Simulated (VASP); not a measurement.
# La7Pt3 (P6_3mc) in VASP: single point with PBEsol

Aim: the single point of La7Pt3 with PBEsol.

Program: VASP 6.6.1. These are calculated values, not measurements. Logs are shortened: lines on timing, memory, paths and dates and some standing lists are left out, and cuts for length are marked.

## Step 1: The cell of the first run

It takes space group P6_3mc (No. 186, hexagonal). Conventional cell: a = 10.207 Å, b = 10.207 Å, c = 6.443 Å, α = 90.00°, β = 90.00°, γ = 120.00°. Within 4.1 Å of La (site symmetry 3m) lie 3 Pt at 2.98 Å and 12 La at 3.60 to 4.04 Å. Within 4.0 Å of La (site symmetry m) lie 4 Pt at 2.95 to 3.67 Å and 11 La at 3.73 to 3.92 Å. La (site symmetry m) has 4 Pt at 2.92 to 3.60 Å and 11 La at 3.47 to 4.04 Å within 4.1 Å. Within 3.8 Å of Pt (site symmetry m) lie 9 La at 2.92 to 3.67 Å.

## Step 2: Single point, PBEsol

INCAR

```
SYSTEM = La7Pt3
ALGO = Normal
EDIFF = 1E-7
ENCUT = 520
GGA = PS
ISIF = 2
ISMEAR = -1
KPAR = 4
LASPH = .True.
LCHARG = .True.
LREAL = Auto
LVHAR = .True.
LWAVE = .False.
NBANDS = 123
NELM = 100
PREC = Accurate
SIGMA = 0.05
```

KPOINTS

```
k-points
0
Gamma
  5 5 6
  0 0 0
```

POSCAR

```
La7Pt3
1.0
   10.2066589902      0.0000000000      0.0000000000
   -5.1033294951      8.8392259733      0.0000000000
    0.0000000000      0.0000000000      6.4427061182
La Pt
14 6
Direct
    0.6666666667      0.3333333333      0.4590915662
    0.3333333333      0.6666666667      0.9590915662
    0.2531015178      0.1265507589      0.2398406690
    0.8734492411      0.7468984822      0.2398406690
    0.8734492411      0.1265507589      0.2398406690
    0.7468984822      0.8734492411      0.7398406690
    0.1265507589      0.2531015178      0.7398406690
    0.1265507589      0.8734492411      0.7398406690
    0.0732823616      0.5366411808      0.4425765298
    0.4633588192      0.9267176384      0.4425765298
    0.4633588192      0.5366411808      0.4425765298
    0.9267176384      0.4633588192      0.9425765298
    0.5366411808      0.0732823616      0.9425765298
    0.5366411808      0.4633588192      0.9425765298
    0.6236989281      0.8118494640      0.1955924025
    0.1881505360      0.3763010719      0.1955924025
    0.1881505360      0.8118494640      0.1955924025
    0.3763010719      0.1881505360      0.6955924025
    0.8118494640      0.6236989281      0.6955924025
    0.8118494640      0.1881505360      0.6955924025
```

Potentials or basis: VASP PAW PBE potentials, release 64 (La, Pt).

Started as:

```sh
$ cat potpaw_PBE.64/La/POTCAR potpaw_PBE.64/Pt/POTCAR > POTCAR
$ mpirun -np 4 vasp_std > vasp.out
```

OUTCAR:

```text
SYSTEM = La7Pt3
   EDIFF = 1E-7
   ENCUT = 520
   GGA = PS
   ISIF = 2
   ISMEAR = -1
   LASPH = .True.
   LREAL = Auto
   NELM = 100
   PREC = Accurate

 ion  position               nearest neighbor table
   1  0.667  0.333  0.459-  20 2.98  18 2.98  19 2.98   9 3.60  10 3.60  11 3.60
   2  0.333  0.667  0.959-  17 2.98  15 2.98  16 2.98  12 3.60  13 3.60  14 3.60
   3  0.253  0.127  0.240-  16 2.95  17 2.95  18 3.13
   4  0.873  0.747  0.240-  15 2.95  17 2.95  19 3.13
   5  0.873  0.127  0.240-  16 2.95  15 2.95  20 3.13
   6  0.747  0.873  0.740-  19 2.95  20 2.95  15 3.13
   7  0.127  0.253  0.740-  18 2.95  20 2.95  16 3.13
   8  0.127  0.873  0.740-  19 2.95  18 2.95  17 3.13
   9  0.073  0.537  0.443-  17 2.92  16 2.92  12 3.47  12 3.47   1 3.60
  10  0.463  0.927  0.443-  17 2.92  15 2.92  13 3.47  13 3.47   1 3.60
  11  0.463  0.537  0.443-  16 2.92  15 2.92  14 3.47  14 3.47   1 3.60
  12  0.927  0.463  0.943-  20 2.92  19 2.92   9 3.47   9 3.47   2 3.60
  13  0.537  0.073  0.943-  20 2.92  18 2.92  10 3.47  10 3.47   2 3.60
  14  0.537  0.463  0.943-  19 2.92  18 2.92  11 3.47  11 3.47   2 3.60
  15  0.624  0.812  0.196-  11 2.92  10 2.92   4 2.95   5 2.95   2 2.98   6 3.13
  16  0.188  0.376  0.196-  11 2.92   9 2.92   3 2.95   5 2.95   2 2.98   7 3.13
  17  0.188  0.812  0.196-  10 2.92   9 2.92   4 2.95   3 2.95   2 2.98   8 3.13
  18  0.376  0.188  0.696-  14 2.92  13 2.92   7 2.95   8 2.95   1 2.98   3 3.13
  19  0.812  0.624  0.696-  14 2.92  12 2.92   6 2.95   8 2.95   1 2.98   4 3.13
  20  0.812  0.188  0.696-  13 2.92  12 2.92   7 2.95   6 2.95   1 2.98   5 3.13

  LATTYP: Found a hexagonal cell.
 ALAT       =    10.2066589902
 C/A-ratio  =     0.6312257639

  Lattice vectors:

 A1 = (  10.2066589902,   0.0000000000,   0.0000000000)
 A2 = (  -5.1033294951,   8.8392259733,   0.0000000000)
 A3 = (   0.0000000000,   0.0000000000,   6.4427061182)

Analysis of symmetry for initial positions (statically):
=====================================================================
 Subroutine PRICEL returns:
 Original cell was already a primitive cell.

 Routine SETGRP: Setting up the symmetry group for a
 hexagonal supercell.

 Subroutine GETGRP returns: Found 12 space group operations
 (whereof  6 operations were pure point group operations)
 out of a pool of 24 trial point group operations.

The static configuration has the point symmetry C_3v.
 The point group associated with its full space group is C_6v.

Analysis of symmetry for dynamics (positions and initial velocities):
=====================================================================
 Subroutine PRICEL returns:
 Original cell was already a primitive cell.

 Routine SETGRP: Setting up the symmetry group for a
 hexagonal supercell.

 Subroutine GETGRP returns: Found 12 space group operations
 (whereof  6 operations were pure point group operations)
 out of a pool of 24 trial point group operations.

The dynamic configuration has the point symmetry C_3v.
 The point group associated with its full space group is C_6v.

 Subroutine INISYM returns: Found 12 space group operations
 (whereof  6 operations are pure point group operations),
 and found     1 'primitive' translations

----------------------------------------------------------------------------------------

                                     Primitive cell

  volume of cell :     581.2543

  direct lattice vectors                    reciprocal lattice vectors
    10.206658990  0.000000000  0.000000000     0.097975253  0.056566039  0.000000000
    -5.103329495  8.839225973  0.000000000     0.000000000  0.113132078  0.000000000
     0.000000000  0.000000000  6.442706118     0.000000000  0.000000000  0.155214281

  length of vectors
    10.206658990 10.206658990  6.442706118     0.113132078  0.113132078  0.155214281

  position of ions in fractional coordinates (direct lattice)
     0.666666667  0.333333333  0.459091566
     0.333333333  0.666666667  0.959091566
     0.253101518  0.126550759  0.239840669
     0.873449241  0.746898482  0.239840669
     0.873449241  0.126550759  0.239840669
     0.746898482  0.873449241  0.739840669
[... 12 lines left out ...]
     0.811849464  0.623698928  0.695592402
     0.811849464  0.188150536  0.695592402

  ion indices of the primitive-cell ions
   primitive index   ion index
                 1           1
                 2           2
                 3           3
                 4           4
                 5           5
                 6           6
[... 12 lines left out ...]
                19          19
                20          20

----------------------------------------------------------------------------------------

 KPOINTS: k-points

Automatic generation of k-mesh.
 Grid dimensions read from file:
 generate k-points for:    5    5    6

 Generating k-lattice:

  Cartesian coordinates                     Fractional coordinates (reciprocal lattice)
     0.019595051  0.011313208  0.000000000     0.200000000  0.000000000  0.000000000
     0.000000000  0.022626416  0.000000000     0.000000000  0.200000000  0.000000000
     0.000000000  0.000000000  0.025869047     0.000000000  0.000000000  0.166666667

  Length of vectors
     0.022626416  0.022626416  0.025869047

  Shift w.r.t. Gamma in fractional coordinates (k-lattice)
     0.000000000  0.000000000  0.000000000

 Subroutine IBZKPT returns following result:
 ===========================================

 Found     20 irreducible k-points:

 Following reciprocal coordinates:
            Coordinates               Weight
  0.000000  0.000000  0.000000      1.000000
  0.200000  0.000000  0.000000      6.000000
  0.400000  0.000000  0.000000      6.000000
  0.200000  0.200000  0.000000      6.000000
  0.400000  0.200000  0.000000      6.000000
  0.000000  0.000000  0.166667      2.000000
[... 12 lines left out ...]
  0.200000  0.200000  0.500000      6.000000
  0.400000  0.200000  0.500000      6.000000
   k-points           NKPTS =     20   k-points in BZ     NKDIM =     20   number of bands    NBANDS=    123
   number of dos      NEDOS =    301   number of ions     NIONS =     20
   total plane-waves  NPLWV = 307200
   dimension x,y,z NGX =    80 NGY =   80 NGZ =   48
   dimension x,y,z NGXF=   160 NGYF=  160 NGZF=   96
   ions per type =              14   6
   NGX,Y,Z   is equivalent  to a cutoff of  13.03, 13.03, 12.39 a.u.
   NGXF,Y,Z  is equivalent  to a cutoff of  26.06, 26.06, 24.77 a.u.
 SYSTEM =  La7Pt3
   PREC   = accura    normal or accurate (medium, high low for compatibility)
   ISTART =      0    job   : 0-new  1-cont  2-samecut
   ICHARG =      2    charge: 1-file 2-atom 10-const
   ISPIN  =      1    spin polarized calculation?
   LNONCOLLINEAR =      F non collinear calculations
   LSORBIT =      F    spin-orbit coupling
   LASPH  =      T    aspherical Exc in radial PAW
   ENCUT  =  520.0 eV  38.22 Ry    6.18 a.u.  18.98 18.98 11.98*2*pi/ulx,y,z
   NELM   =    100;   NELMIN=  2; NELMDL= -5     # of ELM steps
   EDIFF  = 0.1E-06   stopping-criterion for ELM
   LREAL  =      T    real-space projection
   EDIFFG = 0.1E-05   stopping-criterion for IOM
   NSW    =      0    number of steps for IOM
   IBRION =     -1    ionic relax: 0-MD 1-quasi-New 2-CG
   NFREE  =      0    steps in history (QN), initial steepest desc. (CG)
   ISIF   =      2    stress and relaxation
   ISYM   =      2    0-nonsym 1-usesym 2-fastsym
   POTIM  = 0.5000    time-step for ionic-motion
   TEBEG  =    0.0;   TEEND  =   0.0 temperature during run
   PSTRESS=    0.0 pullay stress
   NELECT =     214.0000    total number of electrons
   NUPDOWN=      -1.0000    fix difference up-down
   EMIN   =  10.00;   EMAX   =-10.00  energy-range for DOS
   EFERMI =   0.00;   METHOD = LEGACY
   ISMEAR =    -1;   SIGMA  =   0.05  broadening in eV -4-tet -1-fermi 0-gaus
   EFERMI_NEDOS =   21; number of points for ismear=-14 and -15
   IALGO  =     38    algorithm
   IMIX   =      4    mixing-type and parameters
     AMIX     =   0.40;   BMIX     =  1.00
     AMIX_MAG =   1.60;   BMIX_MAG =  1.00
  volume/ion in A,a.u.               =      29.06       196.12
  Fermi-wavevector in a.u.,A,eV,Ry     =   1.173340  2.217292 18.731518  1.376728
  Thomas-Fermi vector in A             =   2.309755
   LORBIT       =      0    0 simple, 1 ext, 2 COOP (PROOUT), +10 PAW based schemes
   GGA     = PS    functional components
   LHFCALC =     F    Hartree Fock is set to
   AEXX    =    0.0000 exact exchange contribution
   IVDW    =     0    specifies the selected vdW correction
   LEPSILON=     F    determine dielectric tensor
   LRPA    =     F    only Hartree local field effects (RPA)
 non-spin polarized calculation
  energy-cutoff  :      520.00
  volume of cell :      581.25
 maximum number of plane-waves:     15686
 NGX is ok and might be reduce to    80
   NGX = 37   NGY = 37   NGZ = 23

 number of electron     213.9999990 magnetization

 Free energy of the ion-electron system (eV)
  ---------------------------------------------------
  ext. energy  EPLUGINS =         0.00000000
  ---------------------------------------------------
  free energy    TOTEN  =      -131.37164038 eV

  energy without entropy =     -131.19846144  energy(sigma->0) =     -131.28505091

 E-fermi :   8.7530     XC(G=0): -10.4725

 val. band max:        8.7518594976   @ k =   0.4000   0.2000   0.1667
 cond. band min:       8.7658593653   @ k =   0.2000   0.2000   0.1667
 fundamental gap:      0.0139998677
 Fermi energy:         8.7529752509

 k-point     1 :       0.0000    0.0000    0.0000
  band No.  band energies     occupation
      1     -23.9379      2.00000
      2     -23.8335      2.00000
      3     -23.8335      2.00000
      4     -23.8240      2.00000
      5     -23.8240      2.00000
      6     -23.8074      2.00000
[... 111 lines left out ...]
    118       9.6135      0.00000
    119       9.6457      0.00000

 k-point     2 :       0.2000    0.0000    0.0000
  band No.  band energies     occupation
      1     -23.9310      2.00000
      2     -23.8530      2.00000
      3     -23.8429      2.00000
      4     -23.8247      2.00000
      5     -23.8113      2.00000
      6     -23.7995      2.00000
[... 2191 lines left out ...]
      2     -23.8444      2.00000
      3     -23.8302      2.00000
      4     -23.8302      2.00000
      5     -23.8121      2.00000
      6     -23.8121      2.00000
[... 111 lines left out ...]
    118       9.5228      0.00000
    119       9.6588      0.00000
 [bands above 119 left out]

------------------------ aborting loop because EDIFF is reached ----------------------------------------

  FORCE on cell =-STRESS in cart. coord.  units (eV):
  Direction    XX          YY          ZZ          XY          YZ          ZX
  --------------------------------------------------------------------------------------
  -------------------------------------------------------------------------------------
  Total       -0.2659067     -0.2659067     -0.2017268      0.0000000     -0.0000000      0.0000000
  in kB       -0.7329490     -0.7329490     -0.5560424      0.0000000     -0.0000000      0.0000000
  external PRESSURE =      -0.6739801 kB  Pullay stress =       0.0000000 kB

 VOLUME and BASIS-vectors are now :
 -----------------------------------------------------------------------------
  energy-cutoff  :      520.00
  volume of cell :      581.25
      direct lattice vectors                 reciprocal lattice vectors
    10.206658990  0.000000000  0.000000000     0.097975253  0.056566039  0.000000000
    -5.103329495  8.839225973  0.000000000     0.000000000  0.113132078  0.000000000
     0.000000000  0.000000000  6.442706118     0.000000000  0.000000000  0.155214281

 POSITION                                       TOTAL-FORCE (eV/Angst)
 -----------------------------------------------------------------------------------
      5.10333      2.94641      2.95779        -0.000000      0.000000      0.016398
     -0.00000      5.89282      6.17915        -0.000000      0.000000      0.016398
      1.93749      1.11861      1.54522        -0.003671     -0.002119      0.004853
      5.10333      6.60200      1.54522        -0.000000      0.004239      0.004853
      8.26917      1.11861      1.54522         0.003671     -0.002119      0.004853
      3.16584      7.72062      4.76658         0.003671      0.002119      0.004853
[... 12 lines left out ...]
      5.10333      5.51302      4.48150        -0.000000      0.001708     -0.007267
      7.32608      1.66311      4.48150         0.001479     -0.000854     -0.007267
 -----------------------------------------------------------------------------------
    total drift:                                0.000001     -0.000001     -0.034174

  FREE ENERGIE OF THE ION-ELECTRON SYSTEM (eV)
  ---------------------------------------------------
  free  energy   TOTEN  =      -131.3716403822 eV

  energy  without entropy=     -131.1984614410  energy(sigma->0) =     -131.28505091
```

Run time: 22 min. Hardware: 4 MPI ranks of Intel Xeon Platinum 8488C (Sapphire Rapids), shared host; peak memory 1.2 GiB.

Results:

```yaml
Free_energy: -131.3716 eV
Pressure: -0.1 GPa
Largest_force: 0.016 eV/Å
Band_gap_on_the_k_mesh: zero (bands 107 and 108 overlap by 0.37 eV)
```

Forces on the atoms (eV/Å):
```
La   0.000  0.000  0.016
La   0.000  0.000  0.016
La  -0.004 -0.002  0.005
La   0.000  0.004  0.005
La   0.004 -0.002  0.005
La   0.004  0.002  0.005
La   0.000 -0.004  0.005
La  -0.004  0.002  0.005
La   0.003  0.002 -0.003
La   0.000 -0.004 -0.003
La  -0.003  0.002 -0.003
La  -0.003 -0.002 -0.003
La   0.000  0.004 -0.003
La   0.003 -0.002 -0.003
Pt   0.001  0.001 -0.007
Pt   0.000 -0.002 -0.007
Pt  -0.001  0.001 -0.007
Pt  -0.001 -0.001 -0.007
Pt   0.000  0.002 -0.007
Pt   0.001 -0.001 -0.007
```

Caveat: the PAW data sets were made with another functional, which shifts forces and pressure a little; spin-orbit coupling is left out, which moves the levels of the heavy elements.
